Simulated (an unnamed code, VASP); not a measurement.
## CdGeAs2: VASP beside the unnamed code

One calculation is typed for both programs; each brings its own data sets. How far apart do they land? The two relaxations start from unlike cells of this crystal (the structure described is the unnamed code's start), so only their ends are compared.

Method: plane waves, with VASP 6.6.1 beside it; BLYP, in the unnamed code.

## (1) Starting point

Symmetry: I-42d, No. 122, tetragonal system. The conventional cell has a = 5.978 Å, b = 5.978 Å, c = 11.329 Å, α = 90.00°, β = 90.00°, γ = 90.00°. Cd has 4 As at 2.65 Å nearest. Nearest to Ge lie 4 As at 2.45 Å. Nearest to As lie 2 Ge at 2.45 Å and 2 Cd at 2.65 Å. Farther neighbours are not listed.

Structure file:

```cif
data_structure
_symmetry_space_group_name_H-M 'I-42d'
_symmetry_Int_Tables_number 122
_cell_length_a 5.9778
_cell_length_b 5.9778
_cell_length_c 11.3286
_cell_angle_alpha 90.000
_cell_angle_beta 90.000
_cell_angle_gamma 90.000
_cell_volume 404.81
loop_
_atom_site_label
_atom_site_type_symbol
_atom_site_symmetry_multiplicity
_atom_site_Wyckoff_symbol
_atom_site_fract_x
_atom_site_fract_y
_atom_site_fract_z
_atom_site_occupancy
Cd1 Cd 4 a 0.50000 0.00000 0.75000 1
Ge1 Ge 4 b 0.50000 0.50000 0.00000 1
As1 As 8 d 0.22122 0.75000 0.62500 1
```

## (2) VASP: relaxation of cell and atoms, BLYP

The relaxed volume is the usual yardstick between codes: in a stiff, nearly cubic crystal its relative difference is about their pressure difference at one cell divided by the bulk modulus.

Lines of VASP's logs that name or quote its potential files are left out.

The input, INCAR:

```
SYSTEM = CdGeAs2
PREC = Accurate
ENCUT = 500
EDIFF = 1E-07
NELM = 120
ISMEAR = 0
SIGMA = 0.01
LREAL = .FALSE.
ALGO = Normal
GGA = B5
ALDAX = 1
AGGAX = 1
AGGAC = 1
ALDAC = 0
NBANDS = 44
LORBIT = 11
LWAVE = .FALSE.
LCHARG = .FALSE.
ISIF = 3
IBRION = 2
NSW = 80
EDIFFG = -0.005
LASPH = .TRUE.
GGA_COMPAT = .FALSE.
NELMIN = 4
EFERMI = MIDGAP
KPAR = 2
```

The input, POSCAR:

```
CdGeAs2
1.0
   -3.0903454855      3.0903454855      5.8940647249
    3.0903454855     -3.0903454855      5.8940647249
    3.0903454855      3.0903454855     -5.8940647249
Cd Ge As
2 2 4
Direct
    0.2499999559      0.7499999559      0.5000000000
    0.4999999559      0.4999999559      0.0000000000
    0.9999999559      0.9999999559      0.0000000000
    0.7499999559      0.2499999559      0.5000000000
    0.8749999559      0.3485416294      0.9735416735
    0.6514582824      0.6249999559      0.5264583265
    0.3749999559      0.9014582824      0.0264583265
    0.0985416294      0.1249999559      0.4735416735
```

The input, KPOINTS:

```
Automatic mesh
0
Gamma
8 8 8
0 0 0
```

PAW data sets: Cd, Ge_d and As (PBE family, release 64).

The run is started by

```
$ mpirun -np 2 vasp_std
```

Numbers of over 12 decimals in the logs are rounded to 6 here.

The log of the run:

```text
[banner, memory and clock lines left out]
running    2 mpi-ranks, on    1 nodes
 distrk:  each k-point on    1 cores,    2 groups
 distr:  one band on    1 cores,    1 groups

 POSCAR found type information on POSCAR CdGeAs
 POSCAR found :  3 types and       8 ions
|                                                                             |
|               ----> ADVICE to this user running VASP <----                  |
|                                                                             |
|     You enforced a specific xc type in the INCAR file but a different       |
|     [... a line on the potential file left out ...]
|     I HOPE YOU KNOW WHAT YOU ARE DOING!                                     |
|                                                                             |

 LDA part: xc-table for (Slater(with rela. corr.)+VWN5), standard interpolation
 POSCAR, INCAR and KPOINTS ok, starting setup
 FFT: planning ... GRIDC
 FFT: planning ... GRID_SOFT
 FFT: planning ... GRID
 WAVECAR not read
 entering main loop
       N       E                     dE             d eps       ncg     rms          rms(c)
DAV:   1     0.683589133836E+03    0.68359E+03   -0.32318E+04  6596   0.247E+03
DAV:   2     0.783866323266E+02   -0.60520E+03   -0.58806E+03  5272   0.764E+02
DAV:   3    -0.201381963483E+02   -0.98525E+02   -0.96727E+02  5916   0.175E+02
DAV:   4    -0.260348614457E+02   -0.58967E+01   -0.58680E+01  6092   0.490E+01
DAV:   5    -0.261772673611E+02   -0.14241E+00   -0.14222E+00  6120   0.765E+00    0.668E+00
DAV:   6    -0.252483483028E+02    0.92892E+00   -0.22627E+00  5892   0.108E+01    0.524E+00
DAV:   7    -0.251900504903E+02    0.58298E-01   -0.77122E-01  6408   0.347E+00    0.231E+00
DAV:   8    -0.251894171728E+02    0.63332E-03   -0.77270E-02  6540   0.201E+00    0.482E-01
DAV:   9    -0.251897211131E+02   -0.30394E-03   -0.16110E-02  6024   0.114E+00    0.119E-01
DAV:  10    -0.251893815965E+02    0.33952E-03   -0.24111E-03  5636   0.416E-01    0.617E-02
DAV:  11    -0.251894821595E+02   -0.10056E-03   -0.48925E-04  6536   0.957E-02    0.290E-02
DAV:  12    -0.251894824909E+02   -0.33140E-06   -0.68502E-05  5684   0.502E-02    0.147E-02
DAV:  13    -0.251894843633E+02   -0.18724E-05   -0.11811E-05  5200   0.260E-02    0.521E-03
DAV:  14    -0.251894834571E+02    0.90617E-06   -0.20534E-06  5344   0.118E-02    0.162E-03
DAV:  15    -0.251894833591E+02    0.98042E-07   -0.87444E-07  5620   0.392E-03
   1 F= -.25189483E+02 E0= -.25189483E+02  d E =-.251895E+02
 curvature:   0.00 expect dE= 0.000E+00 dE for cont linesearch  0.000E+00
 trial: gam= 0.00000 g(F)=  0.652E-06 g(S)=  0.148E-03 ort = 0.000E+00 (trialstep = 0.100E+01)
 search vector abs. value=  0.149E-03
 bond charge predicted
       N       E                     dE             d eps       ncg     rms          rms(c)
DAV:   1    -0.251912236197E+02   -0.17402E-02   -0.31442E-02  6136   0.177E+00    0.270E-01
DAV:   2    -0.251898790209E+02    0.13446E-02   -0.33186E-03  6048   0.622E-01    0.109E-01
DAV:   3    -0.251896323211E+02    0.24670E-03   -0.48701E-04  6092   0.185E-01    0.722E-02
DAV:   4    -0.251895718877E+02    0.60433E-04   -0.82801E-05  6176   0.599E-02    0.131E-02
DAV:   5    -0.251895688100E+02    0.30777E-05   -0.20902E-05  5988   0.422E-02    0.743E-03
DAV:   6    -0.251895680415E+02    0.76857E-06   -0.37521E-06  6108   0.151E-02    0.173E-03
DAV:   7    -0.251895680943E+02   -0.52874E-07   -0.14745E-07  3392   0.245E-03
   2 F= -.25189568E+02 E0= -.25189568E+02  d E =-.847352E-04
 trial-energy change:   -0.000085  1 .order   -0.000064   -0.000149    0.000021
 step:   0.9262(harm=  0.8757)  dis= 0.00008  next Energy=   -25.189569 (dE=-0.855E-04)
 reached required accuracy - stopping structural energy minimisation
```

From OUTCAR (step 2):

```text
ion  position               nearest neighbor table
   1  0.250  0.750  0.500-   7 2.73   6 2.73   5 2.73   8 2.73
   2  0.500  0.500  0.000-   6 2.73   7 2.73   8 2.73   5 2.73
   3  1.000  1.000  0.000-   5 2.54   7 2.54   8 2.54   6 2.54
   4  0.750  0.250  0.500-   5 2.54   6 2.54   8 2.54   7 2.54
   5  0.875  0.349  0.974-   3 2.54   4 2.54   1 2.73   2 2.73
   6  0.651  0.625  0.526-   4 2.54   3 2.54   1 2.73   2 2.73
   7  0.375  0.901  0.026-   3 2.54   4 2.54   2 2.73   1 2.73
   8  0.099  0.125  0.474-   3 2.54   4 2.54   2 2.73   1 2.73

  LATTYP: Found a body centered tetragonal cell.
 ALAT       =     6.1806909710
 C/A-ratio  =     1.9072510671

 Subroutine GETGRP returns: Found  8 space group operations
 (whereof  4 operations were pure point group operations)

The static configuration has the point symmetry S_4 .
 The point group associated with its full space group is D_2d.

 Found     59 irreducible k-points:

   k-points           NKPTS =     59   k-points in BZ     NKDIM =     59   number of bands    NBANDS=     44

   dimension x,y,z NGX =    54 NGY =   54 NGZ =   54
   dimension x,y,z NGXF=   108 NGYF=  108 NGZF=  108

   ENCUT  =  500.0 eV  36.75 Ry    6.06 a.u.  13.38 13.38 13.38*2*pi/ulx,y,z

   NELECT =      72.0000    total number of electrons

 k-points in reciprocal lattice and weights: Automatic mesh
   0.00000000  0.00000000  0.00000000       0.002
   0.12500000  0.00000000 -0.00000000       0.016
   0.25000000  0.00000000 -0.00000000       0.016
   0.37500000  0.00000000 -0.00000000       0.016
   0.50000000  0.00000000 -0.00000000       0.008
   0.12500000  0.12500000 -0.00000000       0.016
   0.25000000  0.12500000 -0.00000000       0.031
   0.37500000  0.12500000 -0.00000000       0.031
   0.50000000  0.12500000 -0.00000000       0.031
[...]
-0.37500000 -0.37500000  0.37500000       0.004
   0.50000000  0.50000000  0.50000000       0.002

 average (electrostatic) potential at core
       1 -39.2403       2 -39.2403       3 -76.9310       4 -76.9310       5 -52.0558
       6 -52.0558       7 -52.0558       8 -52.0558

 E-fermi :   2.5339

 k-point     1 :       0.0000    0.0000    0.0000
  band No.  band energies     occupation
    ...
     32       0.7119      2.00000
     33       0.7119      2.00000
     34       1.6630      2.00000
     35       2.4018      2.00000
     36       2.4018      2.00000
     37       2.5853      0.00000
     38       4.1287      0.00000
     39       4.2373      0.00000
     40       5.2765      0.00000
     41       5.2765      0.00000
    ...

 k-point     2 :       0.1250    0.0000   -0.0000
  band No.  band energies     occupation
    ...
     32       0.6940      2.00000
     33       0.7495      2.00000
     34       1.0883      2.00000
     35       2.2450      2.00000
     36       2.4824      2.00000
     37       2.9491      0.00000
     38       4.3234      0.00000
     39       4.4277      0.00000
     40       5.1034      0.00000
     41       5.3009      0.00000
    ...

 k-point     3 :       0.2500    0.0000   -0.0000
  band No.  band energies     occupation
    ...
     32       0.1644      2.00000
     33       0.6892      2.00000
     34       1.1042      2.00000
     35       1.8904      2.00000
     36       2.3086      2.00000
     37       3.4955      0.00000
     38       4.4453      0.00000
     39       4.8626      0.00000
     40       5.1014      0.00000
     41       5.2592      0.00000
    ...

  Total       -0.0280962     -0.0280962      0.0049486      0.0000000      0.0000000      0.0000000
  in kB       -0.1996069     -0.1996069      0.0351570      0.0000000      0.0000000      0.0000000
  external PRESSURE =      -0.1213523 kB  Pullay stress =       0.0000000 kB

  energy-cutoff  :      500.00
  volume of cell :      225.52
      direct lattice vectors                 reciprocal lattice vectors
    -3.091731239  3.091731239  5.898195048     0.000000000  0.161721690  0.084771696
     3.091731239 -3.091731239  5.898195048     0.161721690  0.000000000  0.084771696
     3.091731239  3.091731239 -5.898195048     0.161721690  0.161721690  0.000000000

 POSITION                                       TOTAL-FORCE (eV/Angst)
 -----------------------------------------------------------------------------------
      3.09173      0.00000      2.94910        -0.000000      0.000000     -0.000000
      0.00000      0.00000      5.89819        -0.000000      0.000000     -0.000000
      0.00000      0.00000     11.79639        -0.000000      0.000000     -0.000000
      0.00000      3.09173      2.94910        -0.000000      0.000000     -0.000000
      1.38217      4.63760      1.47455        -0.001742      0.000000      0.000000
      1.54587      1.70956      4.42365        -0.000000      0.001742     -0.000000
      1.70956     -1.54587      7.37274         0.001742      0.000000     -0.000000
      1.54587      1.38217     -1.47455        -0.000000     -0.001742     -0.000000
 -----------------------------------------------------------------------------------
    total drift:                                0.000014     -0.000018      0.000712

  FREE ENERGIE OF THE ION-ELECTRON SYSTEM (eV)
  ---------------------------------------------------
  free  energy   TOTEN  =       -25.1895680943 eV

  energy  without entropy=      -25.1895680943  energy(sigma->0) =      -25.18956809

 reached required accuracy - stopping structural energy minimisation

 total charge
# of ion       s       p       d       tot
------------------------------------------
    1        0.497   0.295   9.524  10.315
    2        0.497   0.295   9.524  10.315
    3        1.152   1.055  10.031  12.238
    4        1.152   1.055  10.031  12.238
    5        1.256   1.473   0.023   2.752
    6        1.256   1.473   0.023   2.752
    7        1.256   1.473   0.023   2.752
    8        1.256   1.473   0.023   2.752
--------------------------------------------------
tot          8.322   8.591  39.201  56.115

[... 3 further parts left out ...]
```

CONTCAR:

```
CdGeAs2
   1.00000000000000
    -3.0917312394340746    3.0917312394340746    5.8981950478786294
     3.0917312394340746   -3.0917312394340746    5.8981950478786294
     3.0917312394340746    3.0917312394340746   -5.8981950478786294
  Cd              Ge              As
     2     2     4
Direct
     0.2499999559000017    0.7499999559000017    0.5000000000000000
     0.4999999559000017    0.4999999559000017    0.0000000000000000
     0.9999999559000017    0.9999999559000017    0.0000000000000000
     0.7499999559000017    0.2499999559000017    0.5000000000000000
     0.8749999559000017    0.3485272830123180    0.9735273271123163
     0.6514726287876854    0.6249999559000017    0.5264726728876837
     0.3749999559000017    0.9014726287876854    0.0264726728876837
     0.0985272830123180    0.1249999559000017    0.4735273271123163
```

The run keeps the 8 symmetry operations of its start, so it cannot find a distortion of lower symmetry.

(Continued in part 2 of 2.)

[Lines on the potential files, build, host, timing and source positions are cut from VASP's logs without a mark.]

[Logs are printed without paths, hosts, clocks, repeated set-up lines and the standing remarks that a program may print on its own settings, such as how far it seeks lower states.]

[Hosts, paths, dates, database ids (printed as entryN), source tags and the programs' standing remarks are cut or masked in the printed files.]

[VASP runs that did not converge can be left out without a line of their own.]
